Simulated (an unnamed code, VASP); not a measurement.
# Cross-check of HfO2 between VASP and the unnamed code, part 2 of 2

Wanted: the spread between two codes on one cell, functional and k mesh. The cell is taken from a series of runs on this material, whose earlier steps may have relaxed, scaled, displaced or heated it; both programs get it as it stands.

VASP 6.6.1 and the unnamed code.

So far. Step 6 (unnamed code: single point, PBEsol, pair 2): The run ends at a pressure of 26.30 GPa. Step 7 (VASP: single point, PBEsol, pair 2): The run ends at a pressure of 21.48 GPa.

### Step 9. The unnamed code: single point, PBEsol, pair 3

Level of this step: the unnamed code beside VASP: Kohn-Sham DFT, plane waves, PBEsol (unnamed code).

With cell and atoms fixed, the geometry can't cause a difference; cores, projectors, grids and the points listed under the comparison can. The cell compared in this pair holds 28.88 Å³, against 29.52 Å³ for the pair before.

The cell is taken from a series of runs on this material, whose earlier steps may have relaxed, scaled, displaced or heated it; both programs get it as it stands.

Input file input.yaml:

```yaml
crystal:
  lattice:
    - [0.0, 2.4352098971, 2.4352098971]
    - [2.4352098971, 0.0, 2.4352098971]
    - [2.4352098971, 2.4352098971, 0.0]
  atoms:
    - { symbol: O, position: [0.25, 0.25, 0.25] }
    - { symbol: O, position: [0.75, 0.75, 0.75] }
    - { symbol: Hf, position: [0.0, 0.0, 0.0] }
kpoints:
  mp_grid: { grid: [8, 8, 8] }
hamiltonian:
  xc: pbesol
  pseudopotentials: { kind: paw, paw: { folder: soft_1 }, xc_functional: pbe }
scf:
  occupations: { method: fixed }
output:
  forces: true
  stress: true
  eigenvalues: true
```

Started as:

```sh
$ dft run input.yaml --threads 4 --pin off --max-ram 10240MiB --backend cpu --events-out ev --progress --plain --runs-dir out
```

Numbers of over 12 decimals in the logs are rounded to 6 here.

Log:

```text
[...]
Crystal: 3 atoms, lattice volume = 28.883 Å³
Basis set: ecut = 420 eV, 537 PW (Γ), exchange–correlation on 48×48×48 points (8 copies of the dense FFT grid, shifted against one another)
Bands: 23, of which v1, the nominal top of the filled ones, is band 19 counted from 1 (18 counted from 0)
Symmetry: 48 space group operations
[...]
k-points: 29 of 512
[...]
--- Band table (eV; the first three rows and the last of 29) ---
  k-point 0: bands = [... 15 lower, 10.8417, 16.4363, 16.4363, 16.4363, 21.1152, 21.1152, 23.6365, 29.0918]
  k-point 1: bands = [... 15 lower, 11.4136, 15.9609, 16.0845, 16.0845, 21.4980, 21.4980, 24.2300, 28.1569]
  k-point 2: bands = [... 15 lower, 12.6570, 14.9953, 15.4878, 15.4878, 22.0542, 22.0542, 24.7102, 27.5478]
  k-point 28: bands = [... 15 lower, 14.2282, 14.2282, 15.4296, 16.8765, 22.2671, 22.7183, 25.2244, 25.2244]
[key lines of the parts left out:]
SCF converged after 8 iterations
Free energy (F): -16725.532495 eV
Fermi energy:    17.127767 eV
P = ⅓ Tr σ = 34.8030 GPa (348.030 kbar)
```

It took 0.6 s on 4 threads of AMD EPYC 7B13 (Zen 3), shared host; peak memory 0.34 GiB.

The run ends at a pressure of 34.80 GPa.

### Step 10. VASP: single point, PBEsol, pair 3

The same cell, functional and mesh now go to VASP, with its own data sets.

Input file INCAR:

```
SYSTEM = HfO2
PREC = Accurate
ENCUT = 600
EDIFF = 1E-06
NELM = 120
ISMEAR = 0
SIGMA = 0.01
LREAL = .FALSE.
ALGO = Normal
GGA = PS
NBANDS = 17
LASPH = .TRUE.
LORBIT = 11
LWAVE = .FALSE.
LCHARG = .FALSE.
ISIF = 2
GGA_COMPAT = .FALSE.
EFERMI = MIDGAP
```

Input file POSCAR:

```
HfO2
1.0
    0.0000000000      2.4352098971      2.4352098971
    2.4352098971      0.0000000000      2.4352098971
    2.4352098971      2.4352098971      0.0000000000
O Hf
2 1
Direct
    0.2500000000      0.2500000000      0.2500000000
    0.7500000000      0.7500000000      0.7500000000
    0.0000000000      0.0000000000      0.0000000000
```

Input file KPOINTS:

```
Automatic mesh
0
Gamma
8 8 8
0 0 0
```

Potentials, in the order of the species: O and Hf_pv (PBE family, release 64).

Started as:

```sh
$ mpirun -np 1 vasp_std
```

Log:

```text
[... set-up lines as in an earlier step ...]
 entering main loop
       N       E                     dE             d eps       ncg     rms          rms(c)
DAV:   1     0.105242283327E+03    0.10524E+03   -0.14294E+04   986   0.147E+03
DAV:   2    -0.325228069557E+02   -0.13777E+03   -0.13448E+03  1301   0.321E+02
DAV:   3    -0.364980036181E+02   -0.39752E+01   -0.39679E+01  1124   0.501E+01
DAV:   4    -0.365189388518E+02   -0.20935E-01   -0.20932E-01  1269   0.401E+00
[...]
DAV:  11    -0.314002317248E+02   -0.89336E-06   -0.12163E-04  1186   0.971E-02    0.124E-01
DAV:  12    -0.314002336579E+02   -0.19331E-05   -0.16146E-05  1111   0.308E-02    0.294E-02
DAV:  13    -0.314002339713E+02   -0.31345E-06   -0.68070E-07   842   0.739E-03
   1 F= -.31400234E+02 E0= -.31400234E+02  d E =0.000000E+00
```

Hardware: 1 MPI rank of AMD EPYC 9R45 (Zen 5), shared host.

Parts of OUTCAR (step 10):

```text
  Total        5.3671469      5.3671469      5.3671469     -0.0000000     -0.0000000     -0.0000000
  in kB      297.7246991    297.7246991    297.7246991     -0.0000000     -0.0000000     -0.0000000
  external PRESSURE =     297.7246991 kB  Pullay stress =       0.0000000 kB

 POSITION                                       TOTAL-FORCE (eV/Angst)
 -----------------------------------------------------------------------------------
      1.21760      1.21760      1.21760        -0.000000     -0.000000     -0.000000
      3.65281      3.65281      3.65281        -0.000000      0.000000      0.000000
      0.00000      0.00000      0.00000         0.000000      0.000000      0.000000
 -----------------------------------------------------------------------------------
    total drift:                                0.000000      0.000000      0.000000

  FREE ENERGIE OF THE ION-ELECTRON SYSTEM (eV)
  ---------------------------------------------------
  free  energy   TOTEN  =       -31.4002339713 eV

  energy  without entropy=      -31.4002339713  energy(sigma->0) =      -31.40023397

[... 1 part as in an earlier step ...]

[... 2 further parts left out ...]
[key lines of the parts left out:]
E-fermi :   7.2053
```

The run ends at a pressure of 29.77 GPa.

### Step 11. Side by side

What differs besides the data sets and the points named for the pairs above, as far as they apply: the data sets hold 38 valence electrons in the unnamed code (on its PAW soft_1 files) and 22 in VASP. Total energies have different zeros and are not compared.

The two programs side by side:

```tsv
quantity	unnamed code	VASP	difference
pressure (GPa)	34.80	29.77	+5.03
gap on the k mesh (eV)	3.920	3.980	-0.060
```

A gap on the mesh is an upper bound, since the band edges may lie between its points; neither run holds spin-orbit coupling, which can move the band edges of a compound of Hf.

### Step 12. Results

| Quantity | Value |
| --- | --- |
| difference in pressure (single point, PBEsol, pair 1) | 4.6 GPa |
| difference in gap on the k mesh (single point, PBEsol, pair 1) | -0.043 eV |
| difference in pressure (single point, PBEsol, pair 2) | 4.8 GPa |
| difference in gap on the k mesh (single point, PBEsol, pair 2) | -0.051 eV |
| difference in pressure (single point, PBEsol, pair 3) | 5.0 GPa |
| difference in gap on the k mesh (single point, PBEsol, pair 3) | -0.060 eV |

**Reading.** The difference in pressure is 5.0 GPa (single point, PBEsol, pair 3), beyond the 1 GPa picked in this series as the mark of a large difference. The data sets hold unlike numbers of valence electrons (38 in the unnamed code and 22 in VASP), so part of the differences may come from the potentials. Single point, PBEsol, pair 1, VASP with the data sets O and Hf_sv: the difference in pressure goes from 4.6 to 3.2 GPa; the difference in gap on the k mesh goes from -0.043 to -0.057 eV. What causes the difference of the single point, PBEsol, pair 2 pair stays open here. What causes the difference of the single point, PBEsol, pair 3 pair stays open here. 5 further pairs of this series are not shown here. Such differences can come from data sets, numerical settings and the points named under the comparisons, not from the functional's error against experiment.

[Lines on the potential files, build, host, timing and source positions are cut from VASP's logs without a mark.]

[Logs are printed without paths, hosts, clocks, repeated set-up lines and the standing remarks that a program may print on its own settings, such as how far it seeks lower states.]

[Hosts, paths, dates, database ids (printed as entryN), source tags and the programs' standing remarks are cut or masked in the printed files.]

[VASP runs that did not converge can be left out without a line of their own.]
